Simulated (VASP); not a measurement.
# Band-edge properties of Se, part 10 of 10

The runs below take Se at its given cell and follow the band edges through several levels. The start is a cell from a database of measured crystal structures.

VASP 6.6.1, plane waves and PAW; the level of theory is named at each step.

So far. Step 20 (Bands of the strained cell): The run ends at a pressure of 1.23 GPa, with forces up to 8.8e-4 eV/Å. Step 22 (Bands of the strained cell): On this path the gap is indirect, 0.92 eV, with the valence top at L and the conduction bottom between Γ and A. The least direct gap is 1.24 eV.

## Step 24: Bands of the strained cell

Level of this step: PBE; plane waves and PAW (Se) (VASP).

File INCAR:

```
SYSTEM = Se
PREC = Accurate
ENCUT = 400
EDIFF = 1E-06
NELM = 100
ISMEAR = 0
SIGMA = 0.02
LREAL = .FALSE.
ALGO = Normal
GGA = PE
NBANDS = 22
LORBIT = 11
LWAVE = .FALSE.
LCHARG = .FALSE.
KPAR = 4
ISIF = 2
```

File POSCAR:

```
Se
1.0
    4.3551700620      0.0000000000      0.0000000000
   -2.1775850310      3.7716879110      0.0000000000
    0.0000000000      0.0000000000      4.9741972500
Se
3
Direct
    0.2320888602      0.0000000000      0.1666666670
    0.0000000000      0.2320888602      0.8333333330
    0.7679111398      0.7679111398      0.5000000000
```

File KPOINTS:

```
Automatic mesh
0
Gamma
8 8 6
0 0 0
```

File KPOINTS_OPT:

```
Line mode
16
Line-mode
Reciprocal
  0.00000000   0.00000000   0.00000000 GAMMA
  0.50000000   0.00000000   0.00000000 M

  0.50000000   0.00000000   0.00000000 M
  0.33333333   0.33333333   0.00000000 K

  0.33333333   0.33333333   0.00000000 K
  0.00000000   0.00000000   0.00000000 GAMMA

  0.00000000   0.00000000   0.00000000 GAMMA
  0.00000000   0.00000000   0.50000000 A

  0.00000000   0.00000000   0.50000000 A
  0.50000000   0.00000000   0.50000000 L

  0.50000000   0.00000000   0.50000000 L
  0.33333333   0.33333333   0.50000000 H

  0.33333333   0.33333333   0.50000000 H
  0.00000000   0.00000000   0.50000000 A

  0.50000000   0.00000000   0.50000000 L
  0.50000000   0.00000000   0.00000000 M

  0.33333333   0.33333333   0.00000000 K
  0.33333333   0.33333333   0.50000000 H
```

PAW data sets: Se (PBE family, release 64).

Started as:

```console
$ mpirun -np 4 vasp_std
```

Log:

```text
[... set-up lines as in an earlier step ...]
 entering main loop
       N       E                     dE             d eps       ncg     rms          rms(c)
DAV:   1     0.653740343588E+02    0.65374E+02   -0.59037E+03  2200   0.551E+02
DAV:   2    -0.645491530703E+01   -0.71829E+02   -0.68451E+02  2862   0.118E+02
DAV:   3    -0.105385897848E+02   -0.40837E+01   -0.40466E+01  2762   0.284E+01
DAV:   4    -0.105645361420E+02   -0.25946E-01   -0.25943E-01  2540   0.270E+00
[...]
DAV:  10    -0.104746500101E+02   -0.38315E-04   -0.41527E-05  2574   0.326E-02    0.620E-03
DAV:  11    -0.104746522539E+02   -0.22438E-05   -0.42634E-06  2842   0.993E-03    0.299E-03
DAV:  12    -0.104746524204E+02   -0.16648E-06   -0.99242E-07  2102   0.508E-03
   1 F= -.10474652E+02 E0= -.10474652E+02  d E =-.190149E-34
 Start KPOINTS_OPT (optional k-point list driver)
k-point batch [1-50\144]
       N       E                     dE             ncg
DAV:   1     0.549953400029E+03   -0.14751E+05     2200
DAV:   2    -0.307081030573E+04   -0.36208E+04     2890
DAV:   3    -0.327865546246E+04   -0.20785E+03     2710
DAV:   4    -0.327999292228E+04   -0.13375E+01     2560
DAV:   5    -0.327999950791E+04   -0.65856E-02     2754
DAV:   6    -0.327999957200E+04   -0.64085E-04     2654
DAV:   7    -0.327999957276E+04   -0.76757E-06     2322
[...]
k-point batch [101-144\144]
       N       E                     dE             ncg
DAV:   1     0.351806700034E+04   -0.19286E+05     1936
DAV:   2     0.379013786051E+03   -0.31391E+04     2564
DAV:   3     0.208118012396E+03   -0.17090E+03     2458
DAV:   4     0.207032465555E+03   -0.10855E+01     2316
DAV:   5     0.207026555065E+03   -0.59105E-02     2542
DAV:   6     0.207026495415E+03   -0.59650E-04     2436
DAV:   7     0.207026494693E+03   -0.72175E-06     2114
```

Run time: 12 s. Hardware: 4 MPI ranks of Intel Xeon 6975P-C (Granite Rapids), shared host; peak memory 0.84 GiB; 45 s of CPU time.

OUTCAR, selected parts (step 24):

```text
  Total        0.3485934      0.3485934      1.0025235     -0.0000000      0.0000000     -0.0000000
  in kB        6.8354298      6.8354298     19.6580871     -0.0000000      0.0000000     -0.0000000
  external PRESSURE =      11.1096489 kB  Pullay stress =       0.0000000 kB

 POSITION                                       TOTAL-FORCE (eV/Angst)
 -----------------------------------------------------------------------------------
      1.01079      0.00000      0.82903        -0.001510      0.000000     -0.000000
     -0.50539      0.87537      4.14516         0.000755     -0.001307      0.000000
      1.67219      2.89632      2.48710         0.000755      0.001307     -0.000000
 -----------------------------------------------------------------------------------
    total drift:                                0.000000      0.000001      0.000000

  FREE ENERGIE OF THE ION-ELECTRON SYSTEM (eV)
  ---------------------------------------------------
  free  energy   TOTEN  =       -10.4746524204 eV

  energy  without entropy=      -10.4746524204  energy(sigma->0) =      -10.47465242

[... 2 parts as in an earlier step ...]

[... 1 further part left out ...]
[key lines of the parts left out:]
E-fermi :   2.8621
```

The run ends at a pressure of 1.11 GPa, with forces up to 0.0015 eV/Å.

## Step 25: Deformation of the gap

This step: gap under strain, PBE; plane waves and PAW (VASP 6.6.1).

The slopes are differences of the gaps above.

No new run; the numbers come from the runs before.

Linear strain along the axis, or along all three; slopes differ where strain splits an edge or moves it to another point. Gap under strain:

| strain | gap at -0.5 % (eV) | gap unstrained (eV) | gap at +0.5 % (eV) | slope under compression (eV per unit strain) | slope under tension (eV per unit strain) |
| --- | --- | --- | --- | --- | --- |
| hydrostatic | 0.8854 | 0.9656 | 0.9782 | 16.04 | 2.52 |
| along x | 0.9487 | 0.9656 | 0.9795 | 3.38 | 2.78 |
| along y | 0.9469 | 0.9656 | 0.9813 | 3.74 | 3.14 |
| along z | 0.9198 | 0.9656 | 0.9582 | 9.16 | -1.48 |

## Step 26: Orbitals for bands with HSE06

This step: PBE; plane waves and PAW (Se) (VASP 6.6.1).

The hybrid starts from PBE orbitals, which saves many expensive cycles.

File INCAR:

```
SYSTEM = Se
PREC = Accurate
ENCUT = 400
EDIFF = 1E-05
NELM = 100
ISMEAR = 0
SIGMA = 0.02
LREAL = .FALSE.
ALGO = Normal
GGA = PE
NBANDS = 15
LORBIT = 11
LWAVE = .TRUE.
LCHARG = .FALSE.
KPAR = 4
```

File POSCAR:

```
Se
1.0
    4.3551700620      0.0000000000      0.0000000000
   -2.1775850310      3.7716879110      0.0000000000
    0.0000000000      0.0000000000      4.9494500000
Se
3
Direct
    0.2329604053      0.0000000000      0.1666666670
    0.0000000000      0.2329604053      0.8333333330
    0.7670395947      0.7670395947      0.5000000000
```

File KPOINTS:

```
Automatic mesh
0
Gamma
4 4 4
0 0 0
```

Started as:

```console
$ mpirun -np 4 vasp_std
```

Log:

```text
[... set-up lines as in an earlier step ...]
 entering main loop
       N       E                     dE             d eps       ncg     rms          rms(c)
DAV:   1     0.755261485658E+02    0.75526E+02   -0.62331E+03   390   0.803E+02
DAV:   2    -0.572684248576E+01   -0.81253E+02   -0.78367E+02   560   0.153E+02
DAV:   3    -0.105253908784E+02   -0.47985E+01   -0.47843E+01   453   0.424E+01
DAV:   4    -0.105587004526E+02   -0.33310E-01   -0.33301E-01   537   0.423E+00
DAV:   5    -0.105589589074E+02   -0.25845E-03   -0.25845E-03   460   0.357E-01    0.670E+00
DAV:   6    -0.104919887809E+02    0.66970E-01   -0.38465E-02   474   0.128E+00    0.411E+00
DAV:   7    -0.104698159770E+02    0.22173E-01   -0.75439E-02   460   0.177E+00    0.199E-01
DAV:   8    -0.104692391929E+02    0.57678E-03   -0.88476E-03   446   0.594E-01    0.105E-01
DAV:   9    -0.104693631774E+02   -0.12398E-03   -0.29449E-04   558   0.115E-01    0.309E-02
DAV:  10    -0.104693981079E+02   -0.34931E-04   -0.49684E-05   474   0.486E-02    0.741E-03
DAV:  11    -0.104694010907E+02   -0.29828E-05   -0.69213E-06   398   0.169E-02
   1 F= -.10469401E+02 E0= -.10469401E+02  d E =-.213103E-21
 writing wavefunctions
```

It took 2.2 s on 4 MPI ranks; peak memory 0.57 GiB.

OUTCAR, selected parts (step 26):

```text
   k-points           NKPTS =     13   k-points in BZ     NKDIM =     13   number of bands    NBANDS=     15

   NELECT =      18.0000    total number of electrons

 E-fermi :   2.8879

 k-point     1 :       0.0000    0.0000    0.0000
  band No.  band energies     occupation
    ...
      5      -1.0068      2.00000
      6      -1.0068      2.00000
      7       0.7481      2.00000
      8       0.7481      2.00000
      9       2.2763      2.00000
     10       4.4616      0.00000
     11       4.4616      0.00000
     12       4.6579      0.00000
     13       9.0300      0.00000
     14       9.2583      0.00000
    ...

  Total        0.3811099      0.3811099      1.1983302     -0.0000000      0.0000000      0.0000000
  in kB        7.5103981      7.5103981     23.6150715     -0.0000000      0.0000000      0.0000000
  external PRESSURE =      12.8786226 kB  Pullay stress =       0.0000000 kB

 POSITION                                       TOTAL-FORCE (eV/Angst)
 -----------------------------------------------------------------------------------
      1.01458      0.00000      0.82491        -0.003264     -0.000000      0.000000
     -0.50729      0.87865      4.12454         0.001632     -0.002827     -0.000000
      1.67029      2.89303      2.47472         0.001632      0.002827     -0.000000
 -----------------------------------------------------------------------------------
    total drift:                                0.000001      0.000003      0.000000

  FREE ENERGIE OF THE ION-ELECTRON SYSTEM (eV)
  ---------------------------------------------------
  free  energy   TOTEN  =       -10.4694010907 eV

  energy  without entropy=      -10.4694010907  energy(sigma->0) =      -10.46940109

[... 8 parts as in an earlier step ...]

[... 8 further parts left out ...]
```

A gap read on the k-mesh alone can miss the band edges.

This step gave:

| Item | Value |
| --- | --- |
| SCF cycles | 11 |
| bands | 15 |
| irreducible k-points | 13 |
| Fermi energy | 2.888 eV |
| pressure | 1.288 GPa |
| conduction bottom at k | 0, 0, 0.5 |
| least direct gap at k | 0.5, 0, 0.5 |
| gap on the k-mesh | 0.9773 eV |
| least direct gap on the k-mesh | 1.656 eV |

At this level the gap is 0.98 eV on the k-mesh of the self-consistent run, which can miss the band edges.

## Step 27: Bands with HSE06

This step: HSE06; plane waves and PAW (Se) (VASP 6.6.1).

A quarter of screened exact exchange corrects much of the semilocal gap error; its cost forces a coarser mesh.

File INCAR:

```
SYSTEM = Se
PREC = Accurate
ENCUT = 400
EDIFF = 1E-06
NELM = 100
ISMEAR = 0
SIGMA = 0.02
LREAL = .FALSE.
ALGO = Normal
LHFCALC = .TRUE.
AEXX = 0.25
GGA = PE
HFSCREEN = 0.2
LASPH = .TRUE.
NBANDS = 15
PRECFOCK = Fast
LORBIT = 11
LWAVE = .FALSE.
LCHARG = .FALSE.
KPAR = 4
ISIF = 2
```

POSCAR is that of step 26.

KPOINTS is that of step 26.

KPOINTS_OPT, as its differences from that of step 24:

```diff
@@ -1,3 +1,3 @@
 Line mode
-16
+8
 Line-mode
```

The WAVECAR or CHGCAR of an earlier step is read.

Started as:

```console
$ mpirun -np 4 vasp_std
```

Log:

```text
[banner, memory and clock lines left out]
running    4 mpi-ranks, on    1 nodes
 distrk:  each k-point on    1 cores,    4 groups
 distr:  one band on    1 cores,    1 groups

 POSCAR found type information on POSCAR Se
 POSCAR found :  1 types and       3 ions
 LDA part: xc-table for (Slater+PW92), standard interpolation
 found WAVECAR, reading the header
 POSCAR, INCAR and KPOINTS ok, starting setup
 FFT: planning ... GRIDC
 FFT: planning ... GRID_SOFT
 FFT: planning ... GRID
 reading WAVECAR
 the WAVECAR file was read successfully
 initial charge from wavefunction
 entering main loop
       N       E                     dE             d eps       ncg     rms          rms(c)
DAV:   1    -0.132394242208E+02   -0.13239E+02   -0.70867E-01   390   0.606E+00    0.198E+00
DAV:   2    -0.132498674078E+02   -0.10443E-01   -0.32693E-02   397   0.106E+00    0.128E+00
DAV:   3    -0.132474156062E+02    0.24518E-02   -0.25230E-03   509   0.298E-01    0.737E-01
DAV:   4    -0.132465699978E+02    0.84561E-03   -0.80327E-04   488   0.179E-01    0.390E-01
DAV:   5    -0.132463252346E+02    0.24476E-03   -0.19056E-04   474   0.906E-02    0.210E-01
DAV:   6    -0.132462516238E+02    0.73611E-04   -0.47362E-05   467   0.461E-02    0.115E-01
DAV:   7    -0.132462302232E+02    0.21401E-04   -0.14190E-05   467   0.255E-02    0.623E-02
DAV:   8    -0.132462246300E+02    0.55932E-05   -0.45172E-06   460   0.146E-02    0.336E-02
DAV:   9    -0.132462235425E+02    0.10875E-05   -0.13404E-06   265   0.830E-03    0.183E-02
DAV:  10    -0.132462235801E+02   -0.37647E-07   -0.55348E-07   272   0.571E-03
   1 F= -.13246224E+02 E0= -.13246224E+02  d E =-.965812E-26
 Start KPOINTS_OPT (optional k-point list driver)
k-point batch [1-13\72]
       N       E                     dE             ncg
DAV:   1     0.992986442531E+02   -0.37189E+04      390
DAV:   2    -0.979301495386E+03   -0.10786E+04      488
DAV:   3    -0.109541396443E+04   -0.11611E+03      460
DAV:   4    -0.109731401591E+04   -0.19001E+01      523
DAV:   5    -0.109732973088E+04   -0.15715E-01      495
DAV:   6    -0.109732985299E+04   -0.12211E-03      474
DAV:   7    -0.109732985447E+04   -0.14822E-05      409
DAV:   8    -0.109732985453E+04   -0.58396E-07      363
[...]
k-point batch [66-72\72]
       N       E                     dE             ncg
DAV:   1     0.261318979877E+04   -0.38438E+04      210
DAV:   2     0.205894926993E+04   -0.55424E+03      280
DAV:   3     0.200361980105E+04   -0.55329E+02      231
DAV:   4     0.200275372620E+04   -0.86607E+00      280
DAV:   5     0.200274579819E+04   -0.79280E-02      259
DAV:   6     0.200274573236E+04   -0.65828E-04      252
DAV:   7     0.200274573167E+04   -0.69292E-06      203
```

Run time: 2.7 min. Hardware: 4 MPI ranks; peak memory 1.1 GiB; 11 min of CPU time.

OUTCAR, selected parts (step 27):

```text
   k-points           NKPTS =     13   k-points in BZ     NKDIM =     64   number of bands    NBANDS=     15

   NELECT =      18.0000    total number of electrons

  exchange ACFDT corr.  =         0.00000000  see jH, gK, PRB 81, 115126

 E-fermi :   2.3987

 k-point     1 :       0.0000    0.0000    0.0000
  band No.  band energies     occupation
    ...
      5      -1.7342      2.00000
      6      -1.7342      2.00000
      7      -0.0821      2.00000
      8      -0.0821      2.00000
      9       1.5691      2.00000
     10       4.8132      0.00000
     11       4.8132      0.00000
     12       5.0103      0.00000
     13       9.4354      0.00000
     14       9.6147      0.00000
    ...

  Total       -0.4598045     -0.4598045     -0.7701182      0.0000000      0.0000000      0.0000000
  in kB       -9.0612064     -9.0612064    -15.1764492      0.0000000      0.0000000      0.0000000
  external PRESSURE =     -11.0996207 kB  Pullay stress =       0.0000000 kB

 POSITION                                       TOTAL-FORCE (eV/Angst)
 -----------------------------------------------------------------------------------
      1.01458      0.00000      0.82491        -0.658869     -0.000000     -0.000000
     -0.50729      0.87865      4.12454         0.329434     -0.570597      0.000000
      1.67029      2.89303      2.47472         0.329434      0.570597     -0.000000
 -----------------------------------------------------------------------------------
    total drift:                                0.000001      0.000001     -0.000000

  FREE ENERGIE OF THE ION-ELECTRON SYSTEM (eV)
  ---------------------------------------------------
  free  energy   TOTEN  =       -13.2462235801 eV

  energy  without entropy=      -13.2462235801  energy(sigma->0) =      -13.24622358

[... 8 parts as in an earlier step ...]

[... 8 further parts left out ...]
```

The k-mesh is coarse for exact exchange; levels may shift by about 0.1 eV on a finer one. The PAW data sets were made with PBE, which is usual practice but a small mismatch for other functionals.

This step gave:

```
SCF cycles                        : 10
free energy (TOTEN)               : -13.25 eV
Fermi energy                      : 2.399 eV
pressure                          : -1.110 GPa
least gap on mesh and path        : 1.724 eV
least direct gap on mesh and path : 2.004 eV
conduction bottom at k            : 0, 0, 0.4286
least direct gap at k             : 0.3571, 0.2857, 0.5
```

Electronic bands along the path, in eV, zero at the valence-band top; v1 is the highest filled band, c1 the lowest empty one:

| point | v4 | v3 | v2 | v1 | c1 | c2 | c3 | c4 |
| --- | --- | --- | --- | --- | --- | --- | --- | --- |
| Γ | -3.99 | -2.34 | -2.34 | -0.68 | 2.56 | 2.56 | 2.76 | 7.18 |
| 0.57 of the way | -4.02 | -2.30 | -1.80 | -1.08 | 2.52 | 2.67 | 3.63 | 6.49 |
| M | -3.88 | -3.22 | -1.86 | -1.20 | 2.55 | 2.87 | 4.90 | 5.90 |
| 0.57 of the way | -3.53 | -3.17 | -2.37 | -1.72 | 3.12 | 3.62 | 4.60 | 6.49 |
| K | -3.13 | -3.13 | -2.95 | -1.98 | 3.80 | 3.80 | 4.43 | 6.70 |
| 0.43 of the way | -3.72 | -2.51 | -1.92 | -1.43 | 2.87 | 3.10 | 3.65 | 6.56 |
| Γ | -3.99 | -2.34 | -2.34 | -0.68 | 2.56 | 2.56 | 2.76 | 7.18 |
| 0.43 of the way | -3.69 | -2.32 | -1.91 | -1.00 | 2.14 | 2.25 | 2.34 | 7.65 |
| A | -3.61 | -1.85 | -1.85 | -1.39 | 1.73 | 1.73 | 1.93 | 7.19 |
| 0.43 of the way | -4.06 | -1.99 | -1.52 | -1.36 | 2.19 | 2.47 | 3.02 | 7.36 |
| L | -4.58 | -2.26 | -1.62 | 0.00 | 2.45 | 3.41 | 3.67 | 7.17 |
| 0.57 of the way | -5.18 | -1.25 | -1.18 | -0.06 | 2.10 | 3.32 | 3.52 | 7.35 |
| H | -5.49 | -1.08 | -0.29 | -0.29 | 1.77 | 3.36 | 3.36 | 7.62 |
| 0.43 of the way | -4.65 | -1.45 | -1.22 | -1.15 | 2.18 | 3.10 | 3.56 | 7.15 |
| A | -3.61 | -1.85 | -1.85 | -1.39 | 1.73 | 1.73 | 1.93 | 7.19 |
| jump to L | -4.58 | -2.26 | -1.62 | 0.00 | 2.45 | 3.41 | 3.67 | 7.17 |
| 0.57 of the way | -4.08 | -2.33 | -1.97 | -1.05 | 2.49 | 3.18 | 4.40 | 6.62 |
| M | -3.88 | -3.22 | -1.86 | -1.20 | 2.55 | 2.87 | 4.90 | 5.90 |
| jump to K | -3.13 | -3.13 | -2.95 | -1.98 | 3.80 | 3.80 | 4.43 | 6.70 |
| 0.43 of the way | -4.06 | -2.85 | -1.79 | -0.93 | 3.13 | 3.91 | 3.95 | 7.38 |
| H | -5.49 | -1.08 | -0.29 | -0.29 | 1.77 | 3.36 | 3.36 | 7.62 |

The electronic bands as a text plot (rows in eV, shown from -6.4 to 5.9 only):

```
    5.6 |       +                                          +
    5.1 |       +                                          +
    4.6 |      + ++++                                    ++
    4.1 |     +      ++                                ++   ++
    3.6 |    +    +++++++             ++++++++++++    ++    + +++
    3.1 |  ++  ++++   +++++          + ++   + +++++     ++++ +
    2.6 |+++++++++       ++++++     +++++++       ++  ++++++  ++
    2.1 |                      +++++++     ++ ++++++++          +
    1.5 |                       ++++         +      ++
    1.0 |
    0.5 |
    0.0 |                               *****         *         *
   -0.5 |**                ***         *     ****      *      ***
   -1.0 |  ******        **   **      *     ******      **** * *
   -1.5 |   *    **   *****    *************   *********    * ***
   -2.0 | ******** ****** ** **************        ********* *
   -2.5 |**  **   ** ***** ****                          *  * *
   -3.1 |      *******                                    ****
   -3.6 |        *** ******   ******                **      *
   -4.1 |********          *****    ***           **   ***** *
   -4.6 | ****           ***   **     *****      **   *       *
   -5.1 |   **************       ****     *** ***  **********  **
   -5.6 |     ******                 **     ***  **      ********
   -6.1 |                              **********     ***      **
         Γ      M   K       Γ     A      L   H      A|L   M|K   H
```

Force by atom:

| atom | x (eV/Å) | y (eV/Å) | z (eV/Å) | size |
| --- | --- | --- | --- | --- |
| Se1 | -0.659 | 0.000 | 0.000 | 0.659 |
| Se2 | 0.329 | -0.571 | 0.000 | 0.659 |
| Se3 | 0.329 | 0.571 | 0.000 | 0.659 |

At this level the gap is 1.72 eV. Forces of up to 0.66 eV/Å remain, so this geometry is not at rest at this level.

## Step 28: What came out

* gap, PBE: 0.965 eV
* gap with spin-orbit coupling: 0.920 eV
* gap, HSE06 without spin-orbit coupling: 1.72 eV
* electron masses, over edge bands and x, y, z, with spin-orbit coupling: 0.40 to 0.85 electron masses
* hole masses, over edge bands and x, y, z, with spin-orbit coupling: 0.13 to 1.4 electron masses
* mean electronic dielectric constant: 12.3

What this shows: In this P3_221 structure, which need not be the stable phase, the PBE gap is 0.96 eV and indirect; the smallest direct gap is 1.19 eV. Spin-orbit coupling changes the gap by -0.05 eV. HSE06, on a coarser mesh, gives 1.72 eV, 0.76 eV more. The two step lengths give masses within 101 % of each other, so some bands are far from parabolic or cross near the edge, and a single mass describes them poorly. Stretching all axes by 0.5 % moves the gap by +13 meV. Where a small direct gap sets a mass, a semilocal functional that makes the gap too small makes the mass too light; phonons, excitons and temperature are left out.

[Lines on the potential files, build, host, timing and source positions are cut from VASP's logs without a mark.]

[Logs are printed without paths, hosts, clocks, repeated set-up lines and the standing remarks that a program may print on its own settings, such as how far it seeks lower states.]

[Hosts, paths, dates, database ids (printed as entryN), source tags and the programs' standing remarks are cut or masked in the printed files.]

[In band tables of VASP the shares of atoms and orbitals are scaled to a sum of 1 inside the atoms' spheres.]
